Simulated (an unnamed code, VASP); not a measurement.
# Cross-check of EuO between VASP and the unnamed code

Wanted: the spread between two codes on one cell, functional and k mesh. The cell comes out of the VASP series on this material, whose earlier steps may have relaxed, scaled or displaced it; both programs get it as it stands.

Main program and level: unnamed code; plane waves, with VASP 6.6.1 beside it; relaxation of cell and atoms at PBEsol, DFT+U.

### 1. The structure

Symmetry: Fm-3m, No. 225, cubic system. The conventional cell has a = 5.072 Å, b = 5.072 Å, c = 5.072 Å, α = 90.00°, β = 90.00°, γ = 90.00°. Nearest to Eu lie 6 O at 2.54 Å. O has 6 Eu at 2.54 Å nearest. Farther neighbours and most contacts between anions are not listed.

### 2. The unnamed code: relaxation of cell and atoms, PBEsol, DFT+U

The unnamed code runs on its default PAW (the set named soft_2) files.

The relaxed volume is the usual yardstick between codes: its relative difference is about their pressure difference at one cell divided by the bulk modulus.

input.yaml

```yaml
crystal:
  lattice:
    - [0.0, 2.53608164, 2.53608164]
    - [2.53608164, 0.0, 2.53608164]
    - [2.53608164, 2.53608164, 0.0]
  atoms:
    - { symbol: Eu, position: [0.0, 0.0, 0.0], spin: 7.0 }
    - { symbol: O, position: [0.5, 0.5, 0.5] }
hamiltonian:
  xc: pbesol
  pseudopotentials: { kind: paw }
  hubbard: { sites: [{ species: Eu, l: f, u_eff: 6.0 }] }
magnetization:
  spin_polarized: true
kpoints:
  mp_grid: { grid: [16, 16, 16] }
scf:
  occupations: { method: methfessel_paxton, width: 0.15 }
relax:
  f_tol: 0.01
  max_steps: 60
  cell: { stress_tol: 0.05 }
output:
  forces: true
  stress: true
```

Started as:

```console
$ dft run input.yaml --threads 4 --pin off --max-ram 9216MiB --backend cpu --events-out ev --progress --plain --runs-dir out
```

Numbers of over 12 decimals in the logs are rounded to 6 here.

Output:

```text
Eu: projections on atomic orbitals take those of the free atom [Kr 4d10] 4f7 5s2 5p6 5d0 6s2, of charge +0.00 (hamiltonian.pseudopotentials.projection_atoms); the dataset's partial waves leave at most 1.0e-3 of an orbital's norm unspanned inside its sphere
O: projections on atomic orbitals take those of the free atom [He] 2s2 2p4, of charge +0.00 (hamiltonian.pseudopotentials.projection_atoms); the dataset's partial waves leave at most 1.9e-8 of an orbital's norm unspanned inside its sphere
Engine: dft, x86_64-unknown-linux-gnu
Pseudopotentials: kind: paw
Pseudopotential: Eu, paw, valence charge 17, recommended cutoff 420 eV (normal), Eu.paw
Pseudopotential: O, paw, valence charge 6, recommended cutoff 420 eV (normal), O.paw
Functional definition: PBEsol
  exchange = pbesol_x
  correlation = pbesol_c
Crystal: 2 atoms, lattice volume = 32.623 Å³
Basis set: ecut = 420 eV, 609 PW (Γ), exchange–correlation on 48×48×48 points (8 copies of the dense FFT grid, shifted against one another)
Bands: 19, of which v1, the nominal top of the filled ones, is band 12 counted from 1 (11 counted from 0)
Symmetry: 48 space group operations
Space group: Fm-3m (ITA 225), of the structure as read, at distance tolerance 3.2e-5 Å
Magnetic group: BNS 225.116 (UNI 1618), of the structure as read, at distance tolerance 3.2e-5 Å
k-points: 145 of 4096
Non-local potential: Eu, projectors of the file, l = 0: 3, l = 1: 2, l = 2: 2, l = 3: 3
Non-local potential: O, projectors of the file, l = 0: 2, l = 1: 2, l = 2: 1
PAW form: soft (Blöchl's): semilocal exchange-correlation on the pseudo side does not see the compensation charge
PAW frozen core: Eu, regenerated for the run's functional, and the local potential with it (the file was generated under x = pbe(κ = 0.804, μ = 0.219515), c = pbe(β = 0.066725))
PAW frozen core: O, regenerated for the run's functional, and the local potential with it (the file was generated under x = pbe(κ = 0.804, μ = 0.219515), c = pbe(β = 0.066725))
PAW one-centre angular grid: Eu, 590 points (default); XC on 64 Gauss nodes
PAW one-centre angular grid: O, 110 points (default); XC on 64 Gauss nodes
Initial density: superposition of atomic densities (chi_scale 0.1, normalization cell)
Starting moments: Σ|m| = 7 μB on 1 of 2 sites
Initial wavefunctions: pseudopotential atomic-orbital guess
Functional: x = pbesol(κ = 0.804, μ = 0.123457), c = pbesol(β = 0.046)
SCF iter   1: F=—  HF=-9226.906588 eV  |F-HF|=—  |Δ(HF+E_count)|=         —  Δρ=3.53e-1 (↑3.53e-1 ↓2.79e-1)  dr2=6.03e0  dr2_m=2.89e1  M=7.000 μB ∫|m|=7.217 μB  β_m=1.00  ethr=3.10e-3  ⟨swp⟩=5.1  Hψ=22256  notcnv=0
preconditioner: auto → none  [insulator: Δε(μ)=1.374 eV  Ē_g=14.897 eV  σ=0.150 eV  W_gap=1.00  n_scr=14 (ndim 8)  ℏωp=29.8 eV  f_vac=0.000  D(μ)=-0.00/eV (n_scr^D=0)  ε∞_Penn≈5.0]
SCF iter   2: F=—  HF=-9219.362068 eV  |F-HF|=—  |Δ(HF+E_count)|=    7.54e0  S|Δr|=    0.00e0  Δρ=4.84e-2 (↑4.84e-2 ↓3.09e-2)  dr2=3.38e-1  dr2_m=3.40e-1  M=7.000 μB ∫|m|=7.232 μB  β_m=1.00  ethr=3.10e-3  ⟨swp⟩=3.1  Hψ=15919  notcnv=0  defer=283
preconditioner: auto → Kerker (q_TF=auto, 2.574 Å⁻¹)  [metal: Δε(μ)=0.043 eV  Ē_g=14.456 eV  σ=0.150 eV  W_gap=0.24  n_scr=14 (ndim 8)  ℏωp=29.8 eV  f_vac=0.000  D(μ)=0.04/eV (n_scr^D=0)]
spin=Collinear: Kerker preconditioning applied to the charge; magnetization (m = ρ↑ − ρ↓) channel mixes plain (no charge-response kernel on spin).
SCF iter   3: F=—  HF=-9222.064662 eV  |F-HF|=—  |Δ(HF+E_count)|=    2.70e0  S|Δr|=    0.00e0  Δρ=2.14e-2 (↑2.14e-2 ↓1.31e-2)  dr2=2.05e-1  dr2_m=1.93e-2  M=7.000 μB ∫|m|=7.218 μB  β_m=1.00  ethr=1.47e-3  ⟨swp⟩=2.8  Hψ=10685  notcnv=0  defer=283
SCF iter   4: F=—  HF=-9224.838317 eV  |F-HF|=—  |Δ(HF+E_count)|=    2.77e0  S|Δr|=    0.00e0  Δρ=1.89e-2 (↑1.89e-2 ↓4.54e-3)  dr2=4.72e-2  dr2_m=3.77e-2  M=7.000 μB ∫|m|=7.217 μB  β_m=0.30  ethr=8.93e-4  ⟨swp⟩=3.2  Hψ=13232  notcnv=0  defer=316
Mixer restart at iter 4: flushing history
spin-set hold released at iteration 4 (site moments contracting): the magnetisation degrees of freedom join the quasi-Newton model from the next iteration; the mixer history was flushed
SCF iter   5: F=—  HF=-9226.600940 eV  |F-HF|=—  |Δ(HF+E_count)|=    1.76e0  S|Δr|=    0.00e0  Δρ=7.70e-3 (↑4.72e-3 ↓7.70e-3)  dr2=8.18e-3  dr2_m=1.02e-2  M=7.000 μB ∫|m|=7.215 μB  β_m=0.65  ethr=2.05e-4  ⟨swp⟩=2.4  Hψ=11830  notcnv=0  defer=319
SCF iter   6: F=—  HF=-9228.105990 eV  |F-HF|=—  |Δ(HF+E_count)|=    1.51e0  S|Δr|=    0.00e0  Δρ=3.38e-2 (↑3.38e-2 ↓3.03e-3)  dr2=2.37e-1  dr2_m=9.71e-2  M=7.000 μB ∫|m|=7.195 μB  β_m=0.50  ethr=3.55e-5  ⟨swp⟩=4.3  Hψ=20198  notcnv=0  defer=427
SCF iter   7: F=—  HF=-9227.994982 eV  |F-HF|=—  |Δ(HF+E_count)|=   1.11e-1  S|Δr|=    0.00e0  Δρ=3.55e-3 (↑3.55e-3 ↓2.70e-3)  dr2=4.55e-4  dr2_m=2.84e-3  M=7.000 μB ∫|m|=7.207 μB  β_m=0.68  ethr=3.55e-5  ⟨swp⟩=3.9  Hψ=14833  notcnv=0  defer=415
SCF iter   8: F=—  HF=-9227.998119 eV  |F-HF|=—  |Δ(HF+E_count)|=   3.14e-3  S|Δr|=    0.00e0  Δρ=1.27e-3 (↑1.27e-3 ↓8.26e-4)  dr2=1.82e-4  dr2_m=2.89e-4  M=7.000 μB ∫|m|=7.209 μB  β_m=0.84  ethr=1.98e-6  ⟨swp⟩=2.3  Hψ=10517  notcnv=0  defer=382
[...]
preconditioner: auto → Kerker (q_TF=auto, 2.571 Å⁻¹)  [metal: Δε(μ)=0.042 eV  Ē_g=14.431 eV  σ=0.150 eV  W_gap=0.23  n_scr=14 (ndim 8)  ℏωp=29.7 eV  f_vac=0.000  D(μ)=0.04/eV (n_scr^D=0)]
spin=Collinear: Kerker preconditioning applied to the charge; magnetization (m = ρ↑ − ρ↓) channel mixes plain (no charge-response kernel on spin).
SCF iter   3: F=—  HF=-9222.362240 eV  |F-HF|=—  |Δ(HF+E_count)|=    3.23e0  S|Δr|=    0.00e0  Δρ=2.14e-2 (↑2.14e-2 ↓1.35e-2)  dr2=2.18e-1  dr2_m=1.86e-2  M=7.000 μB ∫|m|=7.216 μB  β_m=1.00  ethr=1.47e-3  ⟨swp⟩=2.8  Hψ=10698  notcnv=0  defer=284
SCF iter   4: F=—  HF=-9224.729031 eV  |F-HF|=—  |Δ(HF+E_count)|=    2.37e0  S|Δr|=    0.00e0  Δρ=2.29e-2 (↑2.29e-2 ↓3.52e-3)  dr2=9.12e-2  dr2_m=4.57e-2  M=7.000 μB ∫|m|=7.218 μB  β_m=0.30  ethr=9.46e-4  ⟨swp⟩=3.3  Hψ=13743  notcnv=0  defer=339
Mixer restart at iter 4: flushing history
spin-set hold released at iteration 4 (site moments contracting): the magnetisation degrees of freedom join the quasi-Newton model from the next iteration; the mixer history was flushed
SCF iter   5: F=—  HF=-9226.605559 eV  |F-HF|=—  |Δ(HF+E_count)|=    1.88e0  S|Δr|=    0.00e0  Δρ=6.89e-3 (↑5.19e-3 ↓6.89e-3)  dr2=6.36e-3  dr2_m=9.36e-3  M=7.000 μB ∫|m|=7.216 μB  β_m=0.65  ethr=3.97e-4  ⟨swp⟩=2.5  Hψ=11478  notcnv=0  defer=341
SCF iter   6: F=—  HF=-9228.125235 eV  |F-HF|=—  |Δ(HF+E_count)|=    1.52e0  S|Δr|=    0.00e0  Δρ=3.68e-2 (↑3.68e-2 ↓3.25e-3)  dr2=2.89e-1  dr2_m=1.15e-1  M=7.000 μB ∫|m|=7.194 μB  β_m=0.51  ethr=2.77e-5  ⟨swp⟩=4.3  Hψ=19118  notcnv=0  defer=452
SCF iter   7: F=—  HF=-9227.995685 eV  |F-HF|=—  |Δ(HF+E_count)|=   1.30e-1  S|Δr|=    0.00e0  Δρ=3.56e-3 (↑3.56e-3 ↓2.44e-3)  dr2=3.99e-4  dr2_m=2.65e-3  M=7.000 μB ∫|m|=7.207 μB  β_m=0.67  ethr=2.77e-5  ⟨swp⟩=4.5  Hψ=16156  notcnv=0  defer=432
SCF iter   8: F=—  HF=-9227.998660 eV  |F-HF|=—  |Δ(HF+E_count)|=   2.97e-3  S|Δr|=    0.00e0  Δρ=1.26e-3 (↑1.26e-3 ↓7.67e-4)  dr2=1.47e-4  dr2_m=2.77e-4  M=7.000 μB ∫|m|=7.209 μB  β_m=0.84  ethr=1.74e-6  ⟨swp⟩=2.3  Hψ=10710  notcnv=0  defer=392
SCF iter   9: F=—  HF=-9227.998799 eV  |F-HF|=—  |Δ(HF+E_count)|=   1.38e-4  S|Δr|=    0.00e0  Δρ=3.28e-4 (↑3.28e-4 ↓2.26e-4)  dr2=6.64e-5  dr2_m=1.16e-6  M=7.000 μB ∫|m|=7.211 μB  β_m=0.71  ethr=6.38e-7  ⟨swp⟩=2.0  Hψ=8509  notcnv=0  defer=393
SCF iter  10: F=—  HF=-9227.998787 eV  |F-HF|=—  |Δ(HF+E_count)|=   1.12e-5  S|Δr|=    0.00e0  Δρ=7.10e-5 (↑6.23e-5 ↓7.10e-5)  dr2=2.40e-6  dr2_m=6.66e-7  M=7.000 μB ∫|m|=7.211 μB  β_m=0.83  ethr=2.89e-7  ⟨swp⟩=2.0  Hψ=6547  notcnv=0  defer=392
SCF iter  11: F=—  HF=-9227.998790 eV  |F-HF|=—  |Δ(HF+E_count)|=   2.73e-6  S|Δr|=    0.00e0  Δρ=2.62e-5 (↑2.34e-5 ↓2.62e-5)  dr2=5.40e-7  dr2_m=6.54e-8  M=7.000 μB ∫|m|=7.211 μB  β_m=0.92  ethr=1.04e-8  ⟨swp⟩=2.0  Hψ=8355  notcnv=0  defer=392
iter 12 met the thresholds in force, and the SCF goes on: an eigenvalue changes by 0.52 meV, over its tolerance of 0.50 meV (output.eigenvalues, Limitations)
SCF iter  12: F=-9227.998791 eV  HF=-9227.998791 eV  |F-HF|=1.95e-8  |Δ(HF+E_count)|=   5.14e-7  S|Δr|=    0.00e0  Δρ=5.38e-6 (↑4.95e-6 ↓5.38e-6)  dr2=2.56e-8  dr2_m=3.09e-9  M=7.000 μB ∫|m|=7.211 μB  β_m=0.96  ethr=4.35e-10  ⟨swp⟩=1.8  Hψ=15413  notcnv=0
SCF iter  13: F=-9227.998791 eV  HF=-9227.998791 eV  |F-HF|=4.15e-10  |Δ(HF+E_count)|=   2.90e-8  S|Δr|=    0.00e0  Δρ=1.14e-6 (↑5.25e-7 ↓1.14e-6)  dr2=7.64e-10  dr2_m=7.86e-11  M=7.000 μB ∫|m|=7.212 μB  ethr=1.11e-10  ⟨swp⟩=1.3  Hψ=14575  notcnv=0
SCF 1 converged in 13 iterations: F = -9227.998791 eV  dr2 = 7.64e-10
SCF converged after 7 iterations
Stability not checked: this state was not tested for a lower state beside it, because cold or Methfessel-Paxton smearing, or corrected tetrahedra, fill the levels in a way that the test cannot read (fill_not_monotonic; see scf.lower_state_search)
Magnetization: 7.0000 μB (15.0000 up, 8.0000 down)
Absolute magnetization: 7.2115 μB (∫|ρ↑−ρ↓|, with the PAW one-centre terms)
Spin contamination: 0.0154 ħ² per cell (⟨S²⟩ above its minimum at these occupations)
Per-site moments (μB) at R_I (Å): [(6.728654, 1.048476), (-0.090862, 1.048476)]
Free energy (F): -9227.998791 eV
Harris-Foulkes:  -9227.998791 eV  (|F-HF|=0.00e0)
Internal energy: -9227.999694 eV  (E = F + TS)
E sigma→0 (E₀):  -9227.999016 eV
Entropy (-TS):   0.000903 eV (0.452 meV/atom)
Fermi energy:    13.129958 eV
Step filling:    the computed levels leave a gap of 0.0212 eV = 0.1 smearing widths at the electron count; against every level under it full and every level over it empty, smearing changes F+E_penalty+E_count by +0.209 meV and its σ→0 estimate by -0.017 meV
--- Per-component energies (eV) ---
  E_band       = 62.684699
  E_kinetic    = 528.665119
  E_local      = -1923.707719  (includes V_loc(G=0)·N_el)
  E_nonlocal   = 528.451648
  E_hartree    = 755.216583
  E_xc         = -250.318140
  E_vxc        = -297.934079  (∫ρ·V_xc dr)
  E_hubbard    = 0.264056  (on-site DFT+U / exact-exchange correction)
  E_vhub       = -20.336315  (the Hubbard potential's part of the band-sum identity)
  E_paw        = -6441.932742  (= ΣΔE_a)
  E_vpaw       = -262.889460  (= ΣTr[D̂ρ^β])
  E_aug_tail   = 0.002427  (compensation charges beyond the density's cutoff)
  E_ewald      = -2425.263045
  E_core_change = 0.622119  (= ΣΔE_core)
  E_smearing   = 0.000903  (= −TS)
  E_closure    = 0.000000  (closes the sum)
  Σ components = -9227.998791   (vs F -9227.998791, Δ=0.00e0)
--- Forces (eV/Å), atoms counted from 1 ---
  atom   1  Eu    -0.00000000    -0.00000000    -0.00000000
  atom   2  O      0.00000000    -0.00000000     0.00000000
  max |Σ_I F_I| component: 5.68e-29 eV/Å
--- Stress (GPa, compression-positive) ---
        0.024511      -0.000000      -0.000000
       -0.000000       0.024511      -0.000000
       -0.000000      -0.000000       0.024511
  P = ⅓ Tr σ = 0.0245 GPa (0.245 kbar)
--- Relaxed structure (3 steps of the walk, 3 accepted, 1 SCFs on fresh bases) ---
  F+E_penalty+E_count = -9227.99879062 eV   max|allowed force component| = 3.471e-29 eV/Å   (the final SCF, on the basis selected at the relaxed cell)
  cell:  # Å, volume = 32.8423 Å³
    - [0, 2.541760, 2.541760]
    - [2.541760, 0, 2.541760]
    - [2.541760, 2.541760, 0]
  atoms:
    - { symbol: Eu, position: [0, 0, 0] }
    - { symbol: O, position: [0.500000, 0.500000, 0.500000] }
```

The job ended after 13 s (4 threads of Intel Xeon Platinum 8488C (Sapphire Rapids), shared host; peak memory 0.62 GiB).

[end of part 1 of 2]

[Lines on the potential files, build, host, timing and source positions are cut from VASP's logs without a mark.]

[Logs are printed without paths, hosts, clocks, repeated set-up lines and the standing remarks that a program may print on its own settings, such as how far it seeks lower states.]

[Hosts, paths, dates, database ids (printed as entryN), source tags and the programs' standing remarks are cut or masked in the printed files.]
